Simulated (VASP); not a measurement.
# Ti3Sn (Pm-3m) in VASP: a series of runs, part 2 of 2

VASP 6.6.1. The steps go on from the part before.

**5. Single point, r2SCAN**

Contents of POSCAR:

```
Ti3Sn
1.0
    4.1569290000      0.0000000000      0.0000000000
    0.0000000000      4.1569290000      0.0000000000
    0.0000000000      0.0000000000      4.1569290000
Ti Sn
3 1
Direct
    0.5000000000      0.5000000000      0.0000000000
    0.5000000000      0.0000000000      0.5000000000
    0.0000000000      0.5000000000      0.5000000000
    0.0000000000      0.0000000000      0.0000000000
```

Contents of INCAR.step1:

```
  PREC = Accurate
  ENCUT = 520
  ISMEAR = 1
  SIGMA = 0.1
  LREAL = False
  LASPH = True
  NELM = 80
  NBANDS = 33
  GGA = PE
  ALGO = Normal
  EDIFF = 1E-4
  LWAVE = True
  LCHARG = False
```

Contents of INCAR.step2:

```
  PREC = Accurate
  ENCUT = 520
  EDIFF = 1E-6
  ISMEAR = 1
  SIGMA = 0.1
  LREAL = False
  LASPH = True
  NELM = 80
  ALGO = Normal
  ISIF = 2
  LWAVE = False
  LCHARG = True
  METAGGA = R2SCAN
  LMIXTAU = True
  LELF = True
  LVHAR = True
  NBANDS = 33
  ISTART = 1
```

Contents of KPOINTS:

```
Automatic mesh
0
Gamma
  5 5 5
```

Potentials or basis: VASP PAW PBE potentials, release 64 (Ti_sv, Sn_d).

The run is started by

```bash
$ cat potpaw_PBE.64/Ti_sv/POTCAR potpaw_PBE.64/Sn_d/POTCAR > POTCAR
$ cp INCAR.step1 INCAR
$ mpirun -np 1 vasp_std > vasp.out
$ cp INCAR.step2 INCAR
$ mpirun -np 1 vasp_std > vasp.out
```

OUTCAR:

```text
PREC = Accurate
   ENCUT = 520
   EDIFF = 1E-6
   ISMEAR = 1
   LREAL = False
   LASPH = True
   NELM = 80
   ISIF = 2
   METAGGA = R2SCAN
   ISTART = 1

 ion  position               nearest neighbor table
   1  0.500  0.500  0.000-   4 2.94   4 2.94   4 2.94   4 2.94
   2  0.500  0.000  0.500-   4 2.94   4 2.94   4 2.94   4 2.94
   3  0.000  0.500  0.500-   4 2.94   4 2.94   4 2.94   4 2.94
   4  0.000  0.000  0.000-   1 2.94   2 2.94   3 2.94   2 2.94   3 2.94   1 2.94   3 2.94   3 2.94
                             1 2.94   2 2.94   2 2.94   1 2.94

  LATTYP: Found a simple cubic cell.
 ALAT       =     4.1569290000

  Lattice vectors:

 A1 = (   4.1569290000,   0.0000000000,   0.0000000000)
 A2 = (   0.0000000000,   4.1569290000,   0.0000000000)
 A3 = (   0.0000000000,   0.0000000000,   4.1569290000)

Analysis of symmetry for initial positions (statically):
=====================================================================
 Subroutine PRICEL returns:
 Original cell was already a primitive cell.

 Routine SETGRP: Setting up the symmetry group for a
 simple cubic supercell.

 Subroutine GETGRP returns: Found 48 space group operations
 (whereof 48 operations were pure point group operations)
 out of a pool of 48 trial point group operations.

The static configuration has the point symmetry O_h .

Analysis of symmetry for dynamics (positions and initial velocities):
=====================================================================
 Subroutine PRICEL returns:
 Original cell was already a primitive cell.

 Routine SETGRP: Setting up the symmetry group for a
 simple cubic supercell.

 Subroutine GETGRP returns: Found 48 space group operations
 (whereof 48 operations were pure point group operations)
 out of a pool of 48 trial point group operations.

The dynamic configuration has the point symmetry O_h .

 Subroutine INISYM returns: Found 48 space group operations
[... 103 lines left out ...]
   IALGO  =     38    algorithm
   IMIX   =      4    mixing-type and parameters
     AMIX     =   0.40;   BMIX     =  1.00
     AMIX_MAG =   1.60;   BMIX_MAG =  1.00
  volume/ion in A,a.u.               =      17.96       121.19
  Fermi-wavevector in a.u.,A,eV,Ry     =   1.450860  2.741728 28.640199  2.104995
  Thomas-Fermi vector in A             =   2.568424
   LORBIT       =      0    0 simple, 1 ext, 2 COOP (PROOUT), +10 PAW based schemes
   METAGGA = R2SCAN    functional components
   LHFCALC =     F    Hartree Fock is set to
   AEXX    =    0.0000 exact exchange contribution
   IVDW    =     0    specifies the selected vdW correction
   LEPSILON=     F    determine dielectric tensor
   LRPA    =     F    only Hartree local field effects (RPA)
 non-spin polarized calculation
 Methfessel and Paxton  Order N= 1 SIGMA  =   0.10
  energy-cutoff  :      520.00
  volume of cell :       71.83
 maximum number of plane-waves:      1951
 NGX is ok and might be reduce to    32
   NGX = 15   NGY = 15   NGZ = 15

 number of electron      49.9999975 magnetization

 Free energy of the ion-electron system (eV)
  ---------------------------------------------------
  ext. energy  EPLUGINS =         0.00000000
  ---------------------------------------------------
  free energy    TOTEN  =       -64.74174623 eV

  energy without entropy =      -64.73379056  energy(sigma->0) =      -64.73909434

 E-fermi :   9.4443     XC(G=0): -12.5986

 val. band max:        9.4358581654   @ k =   0.4000   0.2000   0.0000
 cond. band min:       9.4562826618   @ k =   0.2000   0.0000   0.0000
 fundamental gap:      0.0204244964
 Fermi energy:         9.4442862484

 k-point     1 :       0.0000    0.0000    0.0000
  band No.  band energies     occupation
      1     -49.7622      2.00000
      2     -49.6489      2.00000
      3     -49.6489      2.00000
      4     -25.1526      2.00000
      5     -25.1526      2.00000
      6     -25.1526      2.00000
[... 349 lines left out ...]
     32      11.5756      0.00000
     33      11.5756      0.00000

------------------------ aborting loop because EDIFF is reached ----------------------------------------

  FORCE on cell =-STRESS in cart. coord.  units (eV):
  Direction    XX          YY          ZZ          XY          YZ          ZX
  --------------------------------------------------------------------------------------
  -------------------------------------------------------------------------------------
  Total        0.0783373      0.0783373      0.0783373      0.0000000     -0.0000000      0.0000000
  in kB        1.7472761      1.7472761      1.7472761      0.0000000     -0.0000000      0.0000000
  external PRESSURE =       1.7472761 kB  Pullay stress =       0.0000000 kB

 VOLUME and BASIS-vectors are now :
 -----------------------------------------------------------------------------
  energy-cutoff  :      520.00
  volume of cell :       71.83
      direct lattice vectors                 reciprocal lattice vectors
     4.156929000  0.000000000  0.000000000     0.240562203  0.000000000  0.000000000
     0.000000000  4.156929000  0.000000000     0.000000000  0.240562203  0.000000000
     0.000000000  0.000000000  4.156929000     0.000000000  0.000000000  0.240562203

 POSITION                                       TOTAL-FORCE (eV/Angst)
 -----------------------------------------------------------------------------------
      2.07846      2.07846      0.00000         0.000000      0.000000      0.000000
      2.07846      0.00000      2.07846         0.000000      0.000000      0.000000
      0.00000      2.07846      2.07846         0.000000      0.000000      0.000000
      0.00000      0.00000      0.00000         0.000000      0.000000      0.000000
 -----------------------------------------------------------------------------------
    total drift:                                0.000000     -0.000000     -0.000000

  FREE ENERGIE OF THE ION-ELECTRON SYSTEM (eV)
  ---------------------------------------------------
  free  energy   TOTEN  =       -64.7417462343 eV

  energy  without entropy=      -64.7337905572  energy(sigma->0) =      -64.73909434
```

Run time: 3.6 min. Hardware: 1 thread of Intel Xeon 8259CL, shared host; peak memory 0.19 GiB.

Results:

| Property | Result |
| --- | --- |
| Free energy | -64.7417 eV |
| Pressure | 0.2 GPa |
| Band gap on the k mesh | zero (bands 25 and 26 overlap by 0.78 eV) |

Caveat: the PAW data sets were made with another functional, which shifts forces and pressure a little; spin-orbit coupling is left out, which moves the levels of the heavy elements.

**6. Overview**

```tsv
smearing	gap on the mesh (eV)	pressure (GPa)
methfessel-paxton 0.5 eV	none	0.2
methfessel-paxton 0.3 eV	none	0.3
methfessel-paxton 0.2 eV	none	0.2
methfessel-paxton 0.1 eV	none	0.2
```

Alike in all rows: task single point; level r2SCAN; potentials or basis VASP PAW PBE potentials, release 64 (Ti_sv, Sn_d); no spin polarisation; cell as given; k mesh 5 × 5 × 5; cutoff (eV) 520.

Caveats: the PAW data sets were made with another functional, which shifts forces and pressure a little; spin-orbit coupling is left out, which moves the levels of the heavy elements; so wide a smearing shifts energies and pressures (at least some runs).

Total energies depend on the potentials used, so only differences within one code and one set of settings carry meaning.

The gap in the log of VASP goes by the Fermi energy; the results here count the filled bands.